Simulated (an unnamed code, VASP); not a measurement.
# Cross-check of In2O3 between VASP and the unnamed code

One calculation is typed for both programs; each brings its own data sets. How far apart do they land? The cell is taken from a series of runs on this material, whose earlier steps may have relaxed, scaled, displaced or heated it; both programs get it as it stands.

Calculated with the unnamed code; plane waves, with VASP 6.6.1 beside it; PBE.

## (1) Starting point

The structure is trigonal, space group R-3c (No. 167). The conventional cell has a = 5.487 Å, b = 5.487 Å, c = 14.510 Å, α = 90.00°, β = 90.00°, γ = 120.00°. In has 6 O at 2.12 to 2.26 Å nearest. Nearest to O lie 4 In at 2.12 to 2.26 Å. Farther neighbours and most contacts between anions are not listed.

Structure file:

```xyz
10
Lattice="2.7435 1.5840 4.8367 -2.7435 1.5840 4.8367 0.0000 -3.1679 4.8367" Properties=species:S:1:pos:R:3 pbc="T T T"
In    0.0000    0.0000    5.1846
In    0.0000    0.0000    2.0704
In    0.0000    0.0000    9.3254
In    0.0000    0.0000   12.4396
O    -1.1084    1.5840    8.4642
O    -0.8176   -1.7519    8.4642
O     1.9259    0.1679    8.4642
O     1.1084   -1.5840    6.0458
O     0.8176    1.7519    6.0458
O    -1.9259   -0.1679    6.0458
```

## (2) VASP: dielectric response, PBE

The response to a field tests empty states and converges slowly with the mesh.

Lines of VASP's logs that name or quote its potential files are left out.

The input, INCAR:

```
SYSTEM = In2O3
PREC = Accurate
ENCUT = 520
EDIFF = 1E-08
NELM = 120
ISMEAR = 0
SIGMA = 0.01
LREAL = .FALSE.
ALGO = Normal
GGA = PE
NBANDS = 54
LORBIT = 11
LWAVE = .FALSE.
LCHARG = .FALSE.
ISIF = 2
LEPSILON = .TRUE.
LASPH = .TRUE.
GGA_COMPAT = .FALSE.
EFERMI = MIDGAP
KPAR = 2
```

The input, POSCAR:

```
In2O3
1.0
    2.7435000000      1.5839604635      4.8366666667
   -2.7435000000      1.5839604635      4.8366666667
    0.0000000000     -3.1679209270      4.8366666667
In O
4 6
Direct
    0.3573100000      0.3573100000      0.3573100000
    0.1426900000      0.1426900000      0.1426900000
    0.6426900000      0.6426900000      0.6426900000
    0.8573100000      0.8573100000      0.8573100000
    0.5480000000      0.9520000000      0.2500000000
    0.2500000000      0.5480000000      0.9520000000
    0.9520000000      0.2500000000      0.5480000000
    0.4520000000      0.0480000000      0.7500000000
    0.7500000000      0.4520000000      0.0480000000
    0.0480000000      0.7500000000      0.4520000000
```

The input, KPOINTS:

```
Automatic mesh
0
Gamma
6 6 6
0 0 0
```

The projector-augmented-wave data sets are In_d and O (PBE family, release 64).

On the command line:

```
$ mpirun -np 2 vasp_std
```

Numbers of over 12 decimals in the logs are rounded to 6 here.

What it wrote:

```text
[banner, memory and clock lines left out]
running    2 mpi-ranks, on    1 nodes
 distrk:  each k-point on    1 cores,    2 groups
 distr:  one band on    1 cores,    1 groups

 POSCAR found type information on POSCAR InO
 POSCAR found :  2 types and      10 ions
 LDA part: xc-table for (Slater+PW92), standard interpolation
 POSCAR, INCAR and KPOINTS ok, starting setup
 FFT: planning ... GRIDC
 FFT: planning ... GRID_SOFT
 FFT: planning ... GRID
 WAVECAR not read
 entering main loop
       N       E                     dE             d eps       ncg     rms          rms(c)
DAV:   1     0.126871779991E+04    0.12687E+04   -0.41475E+04  3572   0.237E+03
DAV:   2     0.195147444024E+03   -0.10736E+04   -0.10270E+04  3622   0.651E+02
DAV:   3    -0.450878366684E+02   -0.24024E+03   -0.23340E+03  3808   0.275E+02
DAV:   4    -0.649317460980E+02   -0.19844E+02   -0.19661E+02  4680   0.845E+01
DAV:   5    -0.653578008903E+02   -0.42605E+00   -0.42497E+00  4386   0.130E+01    0.232E+01
DAV:   6    -0.551874941054E+02    0.10170E+02   -0.39327E+01  5222   0.633E+01    0.186E+01
DAV:   7    -0.553462691128E+02   -0.15878E+00   -0.36385E+00  3986   0.112E+01    0.446E+00
DAV:   8    -0.553008051051E+02    0.45464E-01   -0.26993E-01  5370   0.347E+00    0.261E+00
DAV:   9    -0.552882087010E+02    0.12596E-01   -0.65978E-02  5242   0.291E+00    0.446E-01
DAV:  10    -0.552866000279E+02    0.16087E-02   -0.16470E-02  4954   0.128E+00    0.951E-02
DAV:  11    -0.552872717575E+02   -0.67173E-03   -0.22260E-03  4464   0.298E-01    0.112E-01
DAV:  12    -0.552872704239E+02    0.13337E-05   -0.40633E-04  5272   0.175E-01    0.242E-02
DAV:  13    -0.552872719488E+02   -0.15250E-05   -0.24258E-05  5010   0.421E-02    0.780E-03
DAV:  14    -0.552872736857E+02   -0.17369E-05   -0.18694E-06  4488   0.889E-03    0.230E-03
DAV:  15    -0.552872736506E+02    0.35103E-07   -0.26464E-07  4528   0.386E-03    0.112E-03
DAV:  16    -0.552872736334E+02    0.17228E-07   -0.27802E-08  3062   0.108E-03    0.287E-04
DAV:  17    -0.552872736273E+02    0.60463E-08   -0.39154E-09  2588   0.598E-04
   1 F= -.55287274E+02 E0= -.55287274E+02  d E =0.000000E+00
 Linear response reoptimize wavefunctions to high precision
DAV:   1    -0.552872736391E+02   -0.11727E-07   -0.19216E-09  2306   0.522E-04
DAV:   2    -0.552872736393E+02   -0.20191E-09   -0.10952E-09  2262   0.237E-04
DAV:   3    -0.552872736392E+02    0.56389E-10   -0.43647E-10  2268   0.175E-04
 Linear response G [H, r] |phi>, progress :
  Direction:   1
       N       E                     dE             d eps       ncg     rms
RMM:   1    -0.314021731393E+03   -0.31402E+03    0.58043E+02  5182   0.212E+02
RMM:   2    -0.289370765868E+03    0.24651E+02   -0.93945E+01  5564   0.559E+01
RMM:   3    -0.291343802190E+03   -0.19730E+01   -0.12073E+01  6116   0.222E+01
RMM:   4    -0.291575753296E+03   -0.23195E+00   -0.21171E+00  6175   0.741E+00
RMM:   5    -0.291620826074E+03   -0.45073E-01   -0.54065E-01  6392   0.302E+00
RMM:   6    -0.291627324655E+03   -0.64986E-02   -0.15815E-01  6644   0.136E+00
RMM:   7    -0.291629127115E+03   -0.18025E-02   -0.21696E-02  6871   0.506E-01
RMM:   8    -0.291629486112E+03   -0.35900E-03   -0.39936E-03  6826   0.222E-01
RMM:   9    -0.291629524859E+03   -0.38747E-04   -0.47525E-04  6857   0.946E-02
RMM:  10    -0.291629528060E+03   -0.32009E-05   -0.14015E-04  6804   0.357E-02
RMM:  11    -0.291629528683E+03   -0.62255E-06    0.60218E-04  6838   0.165E-02
RMM:  12    -0.291629533323E+03   -0.46408E-05    0.18951E-04  6602   0.100E-02
RMM:  13    -0.291629538414E+03   -0.50904E-05    0.83834E-04  6522   0.760E-03
RMM:  14    -0.291629538710E+03   -0.29639E-06    0.20430E-04  6544   0.647E-03
RMM:  15    -0.291629538698E+03    0.11931E-07    0.55746E-04  6641   0.593E-03
RMM:  16    -0.291629537206E+03    0.14917E-05    0.43899E-04  6772   0.571E-03
RMM:  17    -0.291629536701E+03    0.50503E-06   -0.13703E-04  6906   0.559E-03
RMM:  18    -0.291629537756E+03   -0.10550E-05    0.65211E-04  7036   0.553E-03
 Linear response G [H, r] |phi>, progress :
  Direction:   2
       N       E                     dE             d eps       ncg     rms
RMM:   1    -0.310367404594E+03   -0.31037E+03    0.64028E+02  5143   0.212E+02
RMM:   2    -0.291266371120E+03    0.19101E+02   -0.97111E+01  5601   0.562E+01
RMM:   3    -0.293035458117E+03   -0.17691E+01   -0.11501E+01  6035   0.225E+01
RMM:   4    -0.293331497351E+03   -0.29604E+00   -0.24344E+00  6189   0.772E+00
RMM:   5    -0.293374065494E+03   -0.42568E-01   -0.56356E-01  6343   0.313E+00
RMM:   6    -0.293382244449E+03   -0.81790E-02   -0.18515E-01  6665   0.152E+00
RMM:   7    -0.293384212497E+03   -0.19680E-02   -0.27908E-02  6818   0.577E-01
RMM:   8    -0.293384631769E+03   -0.41927E-03   -0.51858E-03  6891   0.243E-01
RMM:   9    -0.293384693223E+03   -0.61454E-04   -0.67719E-04  6789   0.949E-02
RMM:  10    -0.293384745665E+03   -0.52442E-04   -0.43908E-04  6791   0.380E-02
[...]
RMM:  10    -0.138177226787E+01   -0.30260E-07    0.35616E-07  5760   0.175E-03
RMM:  11    -0.138177227193E+01   -0.40542E-08    0.28203E-06  5156   0.956E-04
RMM:  12    -0.138177227559E+01   -0.36659E-08    0.33704E-09  4713   0.570E-04
 change of polarisation eV/A/(eV/A) component  1 :     2.764    -0.211    -0.129
 dielectric tensor                  component  1 :     4.965    -0.303    -0.186
[...]
Direction:   1
       N       E                     dE             d eps       ncg     rms          rms(c)
RMM:   1    -0.112986125386E+01   -0.11299E+01   -0.39596E+00 10617   0.648E+00
RMM:   2    -0.139783055207E+01   -0.26797E+00   -0.11525E-01 12910   0.164E+00    0.197E+00
RMM:   3    -0.139795353209E+01   -0.12298E-03   -0.20898E-02 13008   0.698E-01    0.122E+00
RMM:   4    -0.145788812323E+01   -0.59935E-01   -0.16049E-02 12505   0.665E-01    0.106E-01
RMM:   5    -0.146248257746E+01   -0.45945E-02   -0.23011E-03 13609   0.265E-01    0.103E-01
RMM:   6    -0.146537516903E+01   -0.28926E-02   -0.49144E-04 13193   0.962E-02    0.516E-02
RMM:   7    -0.146588667888E+01   -0.51151E-03   -0.13431E-04 13997   0.428E-02    0.509E-02
RMM:   8    -0.146613153088E+01   -0.24485E-03   -0.37305E-05 13815   0.211E-02    0.664E-03
RMM:   9    -0.146588847245E+01    0.24306E-03   -0.71013E-06 13800   0.934E-03    0.635E-03
RMM:  10    -0.146579406356E+01    0.94409E-04   -0.27689E-06 13886   0.429E-03    0.424E-03
RMM:  11    -0.146574440502E+01    0.49659E-04   -0.38188E-09 14009   0.220E-03    0.879E-04
RMM:  12    -0.146574281484E+01    0.15902E-05   -0.42322E-07 13888   0.119E-03    0.255E-03
RMM:  13    -0.146574154815E+01    0.12667E-05   -0.74416E-09 14495   0.608E-04    0.237E-03
RMM:  14    -0.146574203966E+01   -0.49150E-06    0.12831E-07 10951   0.412E-04    0.239E-03
RMM:  15    -0.146573891082E+01    0.31288E-05    0.22317E-07 12006   0.352E-04    0.896E-04
RMM:  16    -0.146573576625E+01    0.31446E-05    0.33488E-07 12836   0.325E-04    0.715E-04
RMM:  17    -0.146573524880E+01    0.51745E-06    0.22319E-07 10332   0.295E-04    0.358E-04
RMM:  18    -0.146573458653E+01    0.66226E-06    0.38581E-07 10127   0.288E-04    0.487E-05
RMM:  19    -0.146573421332E+01    0.37322E-06    0.33874E-07 10109   0.286E-04    0.114E-04
RMM:  20    -0.146573412505E+01    0.88264E-07    0.26760E-07  9934   0.284E-04    0.833E-05
RMM:  21    -0.146573410246E+01    0.22590E-07    0.25539E-07  9678   0.282E-04    0.160E-05
RMM:  22    -0.146573410579E+01   -0.33261E-08    0.34950E-07  9601   0.282E-04    0.950E-06
 change of polarisation eV/A/(eV/A) component  1 :     2.757    -0.099    -0.197
 dielectric tensor                  component  1 :     4.955    -0.142    -0.283
 Linear response to external field, progress :
  Direction:   2
       N       E                     dE             d eps       ncg     rms          rms(c)
RMM:   1    -0.113440530929E+01   -0.11344E+01   -0.40050E+00 10609   0.648E+00
RMM:   2    -0.139777542115E+01   -0.26337E+00   -0.11368E-01 12846   0.164E+00    0.197E+00
RMM:   3    -0.139796179189E+01   -0.18637E-03   -0.20942E-02 13033   0.698E-01    0.122E+00
RMM:   4    -0.145785251683E+01   -0.59891E-01   -0.15880E-02 12500   0.663E-01    0.106E-01
RMM:   5    -0.146247107087E+01   -0.46186E-02   -0.22756E-03 13618   0.264E-01    0.100E-01
RMM:   6    -0.146527673525E+01   -0.28057E-02   -0.48712E-04 13178   0.961E-02    0.521E-02
RMM:   7    -0.146586750742E+01   -0.59077E-03   -0.13158E-04 13937   0.430E-02    0.492E-02
RMM:   8    -0.146607323914E+01   -0.20573E-03   -0.39836E-05 13842   0.217E-02    0.742E-03
RMM:   9    -0.146589831731E+01    0.17492E-03   -0.58358E-06 13693   0.963E-03    0.541E-03
RMM:  10    -0.146578343952E+01    0.11488E-03   -0.14915E-06 13804   0.447E-03    0.593E-03
RMM:  11    -0.146575523359E+01    0.28206E-04   -0.99621E-07 14193   0.218E-03    0.132E-03
RMM:  12    -0.146574885250E+01    0.63811E-05   -0.38698E-07 13989   0.114E-03    0.284E-03
RMM:  13    -0.146574030068E+01    0.85518E-05   -0.71628E-08 14138   0.608E-04    0.759E-04
RMM:  14    -0.146573573598E+01    0.45647E-05    0.73762E-07 13128   0.417E-04    0.382E-04
RMM:  15    -0.146573441008E+01    0.13259E-05    0.21067E-07 11701   0.335E-04    0.773E-05
RMM:  16    -0.146573455417E+01   -0.14409E-06    0.38024E-07 10233   0.297E-04    0.534E-05
RMM:  17    -0.146573437859E+01    0.17559E-06    0.22090E-07  9881   0.283E-04    0.143E-05
RMM:  18    -0.146573447530E+01   -0.96717E-07    0.40412E-07  9594   0.278E-04    0.356E-06
 change of polarisation eV/A/(eV/A) component  2 :    -0.099     2.757     0.000
 dielectric tensor                  component  2 :    -0.142     4.955     0.000
 Linear response to external field, progress :
  Direction:   3
       N       E                     dE             d eps       ncg     rms          rms(c)
RMM:   1    -0.103695367926E+01   -0.10370E+01   -0.33293E+00  4901   0.645E+00
RMM:   2    -0.132832664863E+01   -0.29137E+00   -0.10727E-01  5995   0.163E+00    0.190E+00
RMM:   3    -0.132823860655E+01    0.88042E-04   -0.23251E-02  6205   0.747E-01    0.116E+00
RMM:   4    -0.138443200212E+01   -0.56193E-01   -0.18316E-02  5981   0.685E-01    0.936E-02
RMM:   5    -0.138931176573E+01   -0.48798E-02   -0.22595E-03  5681   0.295E-01    0.847E-02
RMM:   6    -0.139153631441E+01   -0.22245E-02   -0.57935E-04  5997   0.121E-01    0.664E-02
RMM:   7    -0.139235596230E+01   -0.81965E-03   -0.16252E-04  6259   0.516E-02    0.392E-02
RMM:   8    -0.139245526902E+01   -0.99307E-04   -0.50064E-05  6558   0.224E-02    0.271E-02
RMM:   9    -0.139244896928E+01    0.62997E-05   -0.36028E-06  6362   0.803E-03    0.122E-02
RMM:  10    -0.139234170016E+01    0.10727E-03   -0.15905E-06  6005   0.512E-03    0.872E-03
RMM:  11    -0.139233982367E+01    0.18765E-05    0.18370E-06  6936   0.222E-03    0.112E-02
RMM:  12    -0.139233512730E+01    0.46964E-05   -0.48356E-07  6586   0.106E-03    0.608E-03
RMM:  13    -0.139233060420E+01    0.45231E-05    0.11598E-06  6369   0.612E-04    0.375E-03
RMM:  14    -0.139232761520E+01    0.29890E-05   -0.64872E-07  6121   0.480E-04    0.202E-03
RMM:  15    -0.139232754269E+01    0.72504E-07   -0.78555E-07  5975   0.358E-04    0.164E-03
RMM:  16    -0.139232694721E+01    0.59549E-06   -0.26794E-07  5754   0.320E-04    0.785E-04
RMM:  17    -0.139232687284E+01    0.74369E-07    0.33144E-07  5720   0.305E-04    0.624E-04
RMM:  18    -0.139232666624E+01    0.20660E-06   -0.42680E-07  5824   0.302E-04    0.174E-04
RMM:  19    -0.139232671185E+01   -0.45612E-07   -0.64345E-08  4767   0.278E-04    0.511E-05
RMM:  20    -0.139232674248E+01   -0.30632E-07   -0.88659E-08  4443   0.275E-04    0.120E-05
RMM:  21    -0.139232671311E+01    0.29374E-07    0.15638E-07  4314   0.274E-04    0.257E-06
 change of polarisation eV/A/(eV/A) component  3 :    -0.129    -0.276     2.619
 dielectric tensor                  component  3 :    -0.185    -0.396     4.758
 Born effective charges drift removed
```

Hardware: 2 MPI ranks of Intel Xeon 6975P-C (Granite Rapids), shared host.

OUTCAR, selected parts (step 2):

```text
ion  position               nearest neighbor table
   1  0.357  0.357  0.357-   9 2.12   8 2.12  10 2.12   7 2.26   6 2.26   5 2.26   2 3.11   3 3.24
                             3 3.24   3 3.24   2 3.61   2 3.61   2 3.61   4 3.99   4 3.99   4 3.99
   2  0.143  0.143  0.143-  10 2.12   8 2.12   9 2.12   7 2.26   6 2.26   5 2.26   1 3.11   4 3.24
                             4 3.24   4 3.24   1 3.61   1 3.61   1 3.61   3 3.99   3 3.99   3 3.99
   3  0.643  0.643  0.643-   6 2.12   5 2.12   7 2.12   9 2.26  10 2.26   8 2.26   4 3.11   1 3.24
                             1 3.24   1 3.24   4 3.61   4 3.61   4 3.61   2 3.99   2 3.99   2 3.99
   4  0.857  0.857  0.857-   7 2.12   5 2.12   6 2.12   9 2.26  10 2.26   8 2.26   3 3.11   2 3.24
                             2 3.24   2 3.24   3 3.61   3 3.61   3 3.61   1 3.99   1 3.99   1 3.99
   5  0.548  0.952  0.250-   3 2.12   4 2.12   1 2.26   2 2.26
   6  0.250  0.548  0.952-   3 2.12   4 2.12   1 2.26   2 2.26
   7  0.952  0.250  0.548-   4 2.12   3 2.12   1 2.26   2 2.26
   8  0.452  0.048  0.750-   1 2.12   2 2.12   3 2.26   4 2.26
   9  0.750  0.452  0.048-   1 2.12   2 2.12   3 2.26   4 2.26
  10  0.048  0.750  0.452-   2 2.12   1 2.12   3 2.26   4 2.26

  LATTYP: Found a trigonal (rhomboedric) cell.
 ALAT       =     5.7817875648
 COS(alpha) =     0.5496857780

 Subroutine GETGRP returns: Found 12 space group operations
 (whereof  6 operations were pure point group operations)

The static configuration has the point symmetry S_6 .
 The point group associated with its full space group is D_3d.

 Found     32 irreducible k-points:

   k-points           NKPTS =     32   k-points in BZ     NKDIM =     32   number of bands    NBANDS=     54

   dimension x,y,z NGX =    48 NGY =   48 NGZ =   48
   dimension x,y,z NGXF=    96 NGYF=   96 NGZF=   96

   ENCUT  =  520.0 eV  38.22 Ry    6.18 a.u.  10.75 10.75 10.75*2*pi/ulx,y,z

   NELECT =      88.0000    total number of electrons

 k-points in reciprocal lattice and weights: Automatic mesh
   0.00000000  0.00000000  0.00000000       0.005
   0.16666667 -0.00000000  0.00000000       0.028
   0.33333333 -0.00000000  0.00000000       0.028
   0.50000000 -0.00000000  0.00000000       0.014
   0.16666667  0.16666667  0.00000000       0.028
   0.33333333  0.16666667 -0.00000000       0.056
   0.50000000  0.16666667  0.00000000       0.056
  -0.33333333  0.16666667 -0.00000000       0.056
  -0.16666667  0.16666667  0.00000000       0.028
[...]
-0.33333333  0.50000000  0.33333333       0.028
   0.50000000  0.50000000  0.50000000       0.005

 average (electrostatic) potential at core
       1 -92.9913       2 -92.9913       3 -92.9913       4 -92.9913       5 -67.7318
       6 -67.7318       7 -67.7318       8 -67.7318       9 -67.7318      10 -67.7318

  Total        7.4709685      7.4709685      6.2158766      0.0000000     -0.0000000      0.0000000
  in kB       94.9162953     94.9162953     78.9707494      0.0000000     -0.0000000      0.0000000
  external PRESSURE =      89.6011133 kB  Pullay stress =       0.0000000 kB

  energy-cutoff  :      520.00
  volume of cell :      126.11
      direct lattice vectors                 reciprocal lattice vectors
     2.743500000  1.583960463  4.836666667     0.182248952  0.105221482  0.068917988
    -2.743500000  1.583960463  4.836666667    -0.182248952  0.105221482  0.068917988
     0.000000000 -3.167920927  4.836666667     0.000000000 -0.210442963  0.068917988

 POSITION                                       TOTAL-FORCE (eV/Angst)
 -----------------------------------------------------------------------------------
      0.00000      0.00000      5.18457        -0.000000      0.000000      0.006099
      0.00000      0.00000      2.07043        -0.000000      0.000000     -0.006099
      0.00000      0.00000      9.32543        -0.000000      0.000000     -0.006099
      0.00000      0.00000     12.43957        -0.000000      0.000000      0.006099
     -1.10837      1.58396      8.46417        -0.139139      0.000000     -0.000000
     -0.81756     -1.75186      8.46417         0.069569     -0.120498      0.000000
      1.92594      0.16790      8.46417         0.069569      0.120498      0.000000
      1.10837     -1.58396      6.04583         0.139139      0.000000      0.000000
      0.81756      1.75186      6.04583        -0.069569      0.120498      0.000000
     -1.92594     -0.16790      6.04583        -0.069569     -0.120498      0.000000
 -----------------------------------------------------------------------------------
    total drift:                                0.000000     -0.000000      0.000000

 MACROSCOPIC STATIC DIELECTRIC TENSOR (including local field effects in DFT)
 ------------------------------------------------------
           4.955486    -0.000000     0.000000
           0.000000     4.955486     0.000000
           0.000000     0.000000     4.758101
 ------------------------------------------------------

 PIEZOELECTRIC TENSOR (including local field effects)  for field in x, y, z        (C/m^2)
          XX          YY          ZZ          XY          YZ          ZX
  --------------------------------------------------------------------------------
  x     0.00000     0.00000     0.00000     0.00000     0.00000     0.00000
  y     0.00000     0.00000     0.00000     0.00000     0.00000     0.00000
  z     0.00000     0.00000     0.00000     0.00000     0.00000     0.00000

 BORN EFFECTIVE CHARGES (including local field effects) (in |e|, cummulative output)
 ---------------------------------------------------------------------------------
 ion    1
    1     3.34866    -0.02728     0.00000
    2     0.02728     3.34866     0.00000
    3     0.00000    -0.00000     3.24039
 ion    2
    1     3.34866     0.02728    -0.00000
    2    -0.02728     3.34866    -0.00000
    3    -0.00000    -0.00000     3.24039
 ion    3
    1     3.34866    -0.02728     0.00000
    2     0.02728     3.34866     0.00000
    3     0.00000    -0.00000     3.24039
 ion    4
    1     3.34866     0.02728    -0.00000
    2    -0.02728     3.34866     0.00000
    3    -0.00000    -0.00000     3.24039
 ion    5
    1    -2.34392     0.00000     0.00000
    2     0.00000    -2.12095     0.39215
    3     0.00000     0.52980    -2.16026
 ion    6
    1    -2.17670     0.09655    -0.33961
    2     0.09655    -2.28818    -0.19607
    3    -0.45882    -0.26490    -2.16026
 ion    7
    1    -2.17670    -0.09655     0.33961
    2    -0.09655    -2.28818    -0.19607
    3     0.45882    -0.26490    -2.16026
 ion    8
    1    -2.34392     0.00000     0.00000
    2     0.00000    -2.12095     0.39215
    3     0.00000     0.52980    -2.16026
 ion    9
    1    -2.17670     0.09655    -0.33961
    2     0.09655    -2.28818    -0.19607
    3    -0.45882    -0.26490    -2.16026
 ion   10
    1    -2.17670    -0.09655     0.33961
    2    -0.09655    -2.28818    -0.19607
    3     0.45882    -0.26490    -2.16026
```

(Part 1 of 2 ends here.)

[Lines on the potential files, build, host, timing and source positions are cut from VASP's logs without a mark.]

[Logs are printed without paths, hosts, clocks, repeated set-up lines and the standing remarks that a program may print on its own settings, such as how far it seeks lower states.]

[Hosts, paths, dates, database ids (printed as entryN), source tags and the programs' standing remarks are cut or masked in the printed files.]

[VASP runs that did not converge can be left out without a line of their own.]
